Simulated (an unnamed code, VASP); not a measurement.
# Cross-check of AlCr4B between VASP and the unnamed code, part 2 of 2

Aim: how closely do two programs agree when they are given the same cell, functional and k mesh? The cell is taken from a series of runs on this material, whose earlier steps may have relaxed, scaled, displaced or heated it; both programs get it as it stands.

VASP 6.6.1 and the unnamed code.

So far: The starting structure; VASP: relaxation of cell and atoms, PBE.

The structure was built from a prototype and need not be the compound's stable phase.

### 3. The unnamed code: relaxation of cell and atoms, PBE

Level of this step: the unnamed code beside VASP: Kohn-Sham DFT, plane waves, PBE (unnamed code).

The unnamed code runs on its default PAW (the set named soft_2) files.

The same cell, functional, mesh and smearing now go to the unnamed code, which takes its cutoff from its data sets.

The input, input.yaml:

```yaml
crystal:
  lattice:
    - [-2.71174068, 2.71174068, 2.25725608]
    - [2.71174068, -2.71174068, 2.25725608]
    - [2.71174068, 2.71174068, -2.25725608]
  atoms:
    - { symbol: Cr, position: [0.833, 0.667, 0.5], spin: 3.0 }
    - { symbol: Cr, position: [0.333, 0.833, 0.166], spin: 3.0 }
    - { symbol: Cr, position: [0.167, 0.333, 0.5], spin: 3.0 }
    - { symbol: Cr, position: [0.667, 0.167, 0.834], spin: 3.0 }
    - { symbol: Al, position: [0.75, 0.75, 0.0] }
    - { symbol: B, position: [0.25, 0.25, 0.0] }
magnetization:
  spin_polarized: true
kpoints:
  mp_grid: { grid: [7, 7, 7] }
scf:
  occupations: { method: fermi_dirac, width: 0.05 }
hamiltonian:
  xc: pbe
  pseudopotentials: { kind: paw }
output:
  forces: true
  stress: true
relax:
  f_tol: 0.02
  max_steps: 50
  cell: {}
```

Run with:

```sh
$ dft run input.yaml --threads 2 --pin off --max-ram 5120MiB --backend cpu --events-out ev --progress --plain --runs-dir out
```

Numbers of over 12 decimals in the logs are rounded to 6 here.

The log of the run:

```text
Engine: dft, aarch64-unknown-linux-gnu
Pseudopotentials: kind: paw
Pseudopotential: Cr, paw, valence charge 14, recommended cutoff 420 eV (normal), Cr.paw
Pseudopotential: Al, paw, valence charge 3, recommended cutoff 420 eV (normal), Al.paw
Pseudopotential: B, paw, valence charge 3, recommended cutoff 420 eV (normal), B.paw
Functional definition: PBE
  parameter kappa = 0.804
  parameter beta = 0.066725
  exchange = pbe_x(kappa = kappa, mu = beta*pi^2/3)
  correlation = pbe_c(beta = beta)
Crystal: 6 atoms, lattice volume = 66.395 Å³
Basis set: ecut = 420 eV, 1311 PW (Γ), exchange–correlation on 60×60×60 points (8 copies of the dense FFT grid, shifted against one another)
Bands: 45, of which v1, the nominal top of the filled ones, is band 31 counted from 1 (30 counted from 0)
Symmetry: 8 space group operations
Space group: I422 (ITA 97), of the structure as read, at distance tolerance 4.0e-5 Å
Magnetic group: BNS 97.151 (UNI 811), of the structure as read, at distance tolerance 4.0e-5 Å
k-points: 40 of 343 (time reversal used)
Non-local potential: Cr, projectors of the file, l = 0: 3, l = 1: 2, l = 2: 3, l = 3: 1
Non-local potential: Al, projectors of the file, l = 0: 2, l = 1: 2, l = 2: 1
Non-local potential: B, projectors of the file, l = 0: 2, l = 1: 2, l = 2: 1
PAW form: soft (Blöchl's): semilocal exchange-correlation on the pseudo side does not see the compensation charge
PAW one-centre angular grid: Cr, 590 points (default); XC on 64 Gauss nodes
PAW one-centre angular grid: Al, 110 points (default); XC on 64 Gauss nodes
PAW one-centre angular grid: B, 110 points (default); XC on 64 Gauss nodes
Initial density: superposition of atomic densities (chi_scale 0.1, normalization cell)
Starting moments: Σ|m| = 12 μB on 4 of 6 sites
Initial wavefunctions: pseudopotential atomic-orbital guess
Functional: x = pbe(κ = 0.804, μ = 0.219515), c = pbe(β = 0.066725)
SCF iter   1: F=—  HF=-14208.753045 eV  |F-HF|=—  |Δ(HF+E_count)|=         —  Δρ=1.85e-1 (↑1.85e-1 ↓6.37e-2)  dr2=3.68e1  dr2_m=4.10e0  M=6.658 μB ∫|m|=7.056 μB  β_m=0.30  ethr=3.10e-3  ⟨swp⟩=7.0  Hψ=13409  notcnv=0
Mixer restart at iter 1: flushing history
preconditioner: auto → Kerker (q_TF=auto, 2.697 Å⁻¹)  [metal: Δε(μ)=0.001 eV  Ē_g=7.269 eV  σ=0.050 eV  W_gap=0.01  n_scr=16 (ndim 8)  ℏωp=25.0 eV  f_vac=0.000  D(μ)=6.47/eV (n_scr^D=70)]
spin=Collinear: Kerker preconditioning applied to the charge; magnetization (m = ρ↑ − ρ↓) channel mixes plain (no charge-response kernel on spin).
SCF iter   2: F=—  HF=-14202.925811 eV  |F-HF|=—  |Δ(HF+E_count)|=    5.83e0  Δρ=1.00e-1 (↑1.00e-1 ↓4.02e-2)  dr2=1.04e1  dr2_m=1.67e0  M=6.495 μB ∫|m|=6.943 μB  β_m=0.45  ethr=3.10e-3  ⟨swp⟩=3.0  Hψ=7971  notcnv=0  defer=209
SCF iter   3: F=—  HF=-14201.586818 eV  |F-HF|=—  |Δ(HF+E_count)|=    1.34e0  Δρ=3.31e-2 (↑3.31e-2 ↓3.24e-2)  dr2=3.81e-1  dr2_m=5.26e-1  M=5.483 μB ∫|m|=6.008 μB  β_m=0.73  ethr=3.10e-3  ⟨swp⟩=3.4  Hψ=7539  notcnv=0  defer=208
SCF iter   4: F=—  HF=-14202.737937 eV  |F-HF|=—  |Δ(HF+E_count)|=    1.15e0  Δρ=2.25e-2 (↑2.25e-2 ↓2.22e-2)  dr2=2.68e-2  dr2_m=2.97e-1  M=3.798 μB ∫|m|=4.309 μB  β_m=0.86  ethr=6.14e-4  ⟨swp⟩=2.5  Hψ=7453  notcnv=0  defer=209
SCF iter   5: F=—  HF=-14203.750221 eV  |F-HF|=—  |Δ(HF+E_count)|=         —  Δρ=4.79e-2 (↑4.79e-2 ↓4.68e-2)  dr2=2.10e-2  dr2_m=1.36e0  M=0.683 μB ∫|m|=0.944 μB  β_m=1.00  ethr=4.32e-5  ⟨swp⟩=2.3  Hψ=6931  notcnv=0  defer=209
Mixer restart at iter 5: flushing history
SCF iter   6: F=—  HF=-14203.506092 eV  |F-HF|=—  |Δ(HF+E_count)|=   2.44e-1  Δρ=1.19e-2 (↑1.19e-2 ↓6.54e-3)  dr2=2.13e-2  dr2_m=5.04e-2  M=0.375 μB ∫|m|=0.467 μB  β_m=0.86  ethr=8.06e-5  ⟨swp⟩=2.0  Hψ=6031  notcnv=0  defer=248
SCF iter   7: F=—  HF=-14203.509505 eV  |F-HF|=—  |Δ(HF+E_count)|=   3.41e-3  Δρ=6.66e-3 (↑3.66e-3 ↓6.66e-3)  dr2=5.14e-3  dr2_m=1.56e-2  M=0.224 μB ∫|m|=0.271 μB  β_m=0.93  ethr=3.44e-5  ⟨swp⟩=2.4  Hψ=6966  notcnv=0  defer=219
SCF iter   8: F=—  HF=-14203.509653 eV  |F-HF|=—  |Δ(HF+E_count)|=   1.48e-4  Δρ=4.62e-3 (↑4.62e-3 ↓1.28e-3)  dr2=7.55e-3  dr2_m=4.62e-3  M=0.121 μB ∫|m|=0.143 μB  β_m=0.97  ethr=8.29e-6  ⟨swp⟩=2.2  Hψ=6979  notcnv=0  defer=210
SCF iter   9: F=—  HF=-14203.506762 eV  |F-HF|=—  |Δ(HF+E_count)|=   2.89e-3  Δρ=5.55e-4 (↑3.23e-4 ↓5.55e-4)  dr2=3.94e-4  dr2_m=2.73e-5  M=0.018 μB ∫|m|=0.019 μB  β_m=0.98  ethr=8.29e-6  ⟨swp⟩=2.0  Hψ=6699  notcnv=0  defer=210
SCF iter  10: F=—  HF=-14203.506720 eV  |F-HF|=—  |Δ(HF+E_count)|=   4.20e-5  Δρ=1.38e-4 (↑1.38e-4 ↓7.04e-5)  dr2=4.04e-6  dr2_m=5.59e-6  M=0.006 μB ∫|m|=0.007 μB  β_m=0.99  ethr=6.36e-7  ⟨swp⟩=2.7  Hψ=6260  notcnv=0  defer=210
SCF iter  11: F=—  HF=-14203.506743 eV  |F-HF|=—  |Δ(HF+E_count)|=   2.36e-5  Δρ=4.40e-5 (↑4.40e-5 ↓1.81e-5)  dr2=1.65e-6  dr2_m=2.57e-7  M=0.002 μB ∫|m|=0.002 μB  β_m=1.00  ethr=6.51e-9  ⟨swp⟩=2.4  Hψ=5886  notcnv=0  defer=210
[...]
the starting moments were not kept: the SCF closed with an absolute magnetisation of 3.5e-5 μB, where they sum to 12 μB in size (4 sites). That is at most 0.1 of that sum. Measured as dr2_m measures the in/out step, that magnetisation stands 2.9e-10 eV from none, at or under the dr2_threshold of 6.0e-7 eV: it is no larger than a step whose dr2_m would equal this threshold.
SCF 5 converged in 8 iterations: F = -14203.758345 eV  dr2 = 3.00e-9
relax step   5: F+E_penalty+E_count = -14203.75834513 eV  Δ(F+E_penalty+E_count) = -1.164e-3 eV  max|allowed force component| = 1.299e-2 eV/Å  Δτ_max = 0.0054 Å  P = +0.140 GPa  Ω = 66.498 Å³  energy of the carried Pulay correction = -6.974e-5 eV  (8 SCF iters, dr2 threshold 6.00e-7 eV, accepted)
[...]
relax step   6: F+E_penalty+E_count = -14203.75846688 eV  Δ(F+E_penalty+E_count) = -1.217e-4 eV  max|allowed force component| = 7.436e-5 eV/Å  Δτ_max = 0.0027 Å  P = -0.008 GPa  Ω = 66.531 Å³  energy of the carried Pulay correction = -9.242e-5 eV  (7 SCF iters, dr2 threshold 1.16e-7 eV, accepted)
[...]
relax step   7: F+E_penalty+E_count = -14203.75860885 eV  Δ(F+E_penalty+E_count) = -1.420e-4 eV  max|allowed force component| = 8.506e-5 eV/Å  Δτ_max = 0.0000 Å  P = -0.004 GPa  Ω = 66.531 Å³  stress off target by 2.20e-2 GPa  SCF on the basis re-selected at this cell (its energy is not comparable with the rows above)  (6 SCF iters)
basis re-selected at this cell: Δ(F+E_penalty+E_count) = -1.420e-4 eV, ΔP = +0.004 GPa vs the last step (what re-selecting the basis moved, of the pressure what is left beyond the Pulay correction that the steps carried, after the strain that the cell walked since its last selection, with what the two solves' SCF thresholds leave and, on support functions, any second-order correction that the steps lacked; it is no m [...]
SCF converged after 6 iterations
Magnetization: -0.0000 μB (31.0000 up, 31.0000 down)
Absolute magnetization: 0.0000 μB (∫|ρ↑−ρ↓|, with the PAW one-centre terms)
Spin contamination: 0.0000 ħ² per cell (⟨S²⟩ above its minimum at these occupations)
Per-site moments (μB) at R_I (Å): [(-6.980215875797554e-8, 0.960748), (-6.980215847473672e-8, 0.960748), (-6.980215851759735e-8, 0.960748), (-6.980215856442057e-8, 0.960748), (3.6005360217465357e-9, 0.920786), (1.6559812402895513e-8, 0.920786)]
Free energy (F): -14203.758609 eV
Harris-Foulkes:  -14203.758609 eV  (|F-HF|=7.28e-12)
Internal energy: -14203.710292 eV  (E = F + TS)
E sigma→0 (E₀):  -14203.734450 eV
Entropy (-TS):   -0.048317 eV (-8.053 meV/atom)
Fermi energy:    16.182997 eV
--- Per-component energies (eV) ---
  E_band       = -680.977649
  E_kinetic    = 1445.512784
  E_local      = -5726.358350  (includes V_loc(G=0)·N_el)
  E_nonlocal   = 336.741240
  E_hartree    = 2504.461828
  E_xc         = -633.163477
  E_vxc        = -783.113365  (∫ρ·V_xc dr)
  E_paw        = -5325.606247  (= ΣΔE_a)
  E_vpaw       = -962.685271  (= ΣTr[D̂ρ^β])
  E_aug_tail   = 0.001421  (compensation charges beyond the density's cutoff)
  E_ewald      = -6805.299491
  E_smearing   = -0.048317  (= −TS)
  E_closure    = -0.000000  (closes the sum)
  Σ components = -14203.758609   (vs F -14203.758609, Δ=0.00e0)
--- Forces (eV/Å), atoms counted from 1 ---
  atom   1  Cr     0.00008506    -0.00008506     0.00000000
  atom   2  Cr    -0.00008506    -0.00008506     0.00000000
  atom   3  Cr    -0.00008506     0.00008506    -0.00000000
  atom   4  Cr     0.00008506     0.00008506    -0.00000000
  atom   5  Al     0.00000000    -0.00000000    -0.00000000
  atom   6  B     -0.00000000     0.00000000     0.00000000
  max |Σ_I F_I| component: 1.53e-16 eV/Å
--- Stress (GPa, compression-positive) ---
        0.005265       0.000000       0.000000
        0.000000       0.005265      -0.000000
        0.000000      -0.000000      -0.021987
  P = ⅓ Tr σ = -0.0038 GPa (-0.038 kbar)
--- Relaxed structure (6 steps of the walk, 6 accepted, 1 SCFs on fresh bases) ---
  F+E_penalty+E_count = -14203.75860885 eV   max|allowed force component| = 8.506e-5 eV/Å   (the final SCF, on the basis selected at the relaxed cell)
  cell:  # Å, volume = 66.5311 Å³
    - [-2.729700, 2.729700, 2.232209]
    - [2.729700, -2.729700, 2.232209]
    - [2.729700, 2.729700, -2.232209]
  atoms:
    - { symbol: Cr, position: [0.849167, 0.650833, 0.500000] }
    - { symbol: Cr, position: [0.349167, 0.849167, 0.198335] }
    - { symbol: Cr, position: [0.150833, 0.349167, 0.500000] }
    - { symbol: Cr, position: [0.650833, 0.150833, 0.801665] }
    - { symbol: Al, position: [0.750000, 0.750000, -1.3993622737183175e-19] }
    - { symbol: B, position: [0.25, 0.25, -1.3993622737183303e-19] }
```

Run time: 82 s. Hardware: 2 threads of Arm Neoverse V2, shared host.

### 4. Differences

Known differences besides the potentials themselves: the data sets hold 62 valence electrons in the unnamed code (on its default PAW (the set named soft_2) files) and 54 in VASP; the cutoff is 420 eV in the unnamed code and 500 eV in VASP; the unnamed code adds a Pulay correction to the stress that steers its cell, VASP none. Total energies have different zeros and are not compared.

The two programs side by side:

```
                                         quantity  unnamed  VASP  difference
                                      volume (Å³)   66.53  66.44     +0.14 %
edge a after relaxation, in the typed setting (Å)   4.459  4.457     +0.04 %
```

### 5. Outcome

| Item | Value |
| --- | --- |
| difference in volume (relaxation of cell and atoms, PBE) | 0.14 % |

The difference in volume is 0.14 % (relaxation of cell and atoms, PBE), within the 1.2 % picked in this series as the mark of a large difference, as far as the stopping tolerances let one tell. The data sets hold unlike numbers of valence electrons (62 in the unnamed code and 54 in VASP), so part of the differences may come from the potentials. Such differences can come from data sets, numerical settings and the points named under the comparisons, not from the functional's error against experiment.

[Lines on the potential files, build, host, timing and source positions are cut from VASP's logs without a mark.]

[Logs are printed without paths, hosts, clocks, repeated set-up lines and the standing remarks that a program may print on its own settings, such as how far it seeks lower states.]

[Hosts, paths, dates, database ids (printed as entryN), source tags and the programs' standing remarks are cut or masked in the printed files.]

[VASP runs that did not converge can be left out without a line of their own.]
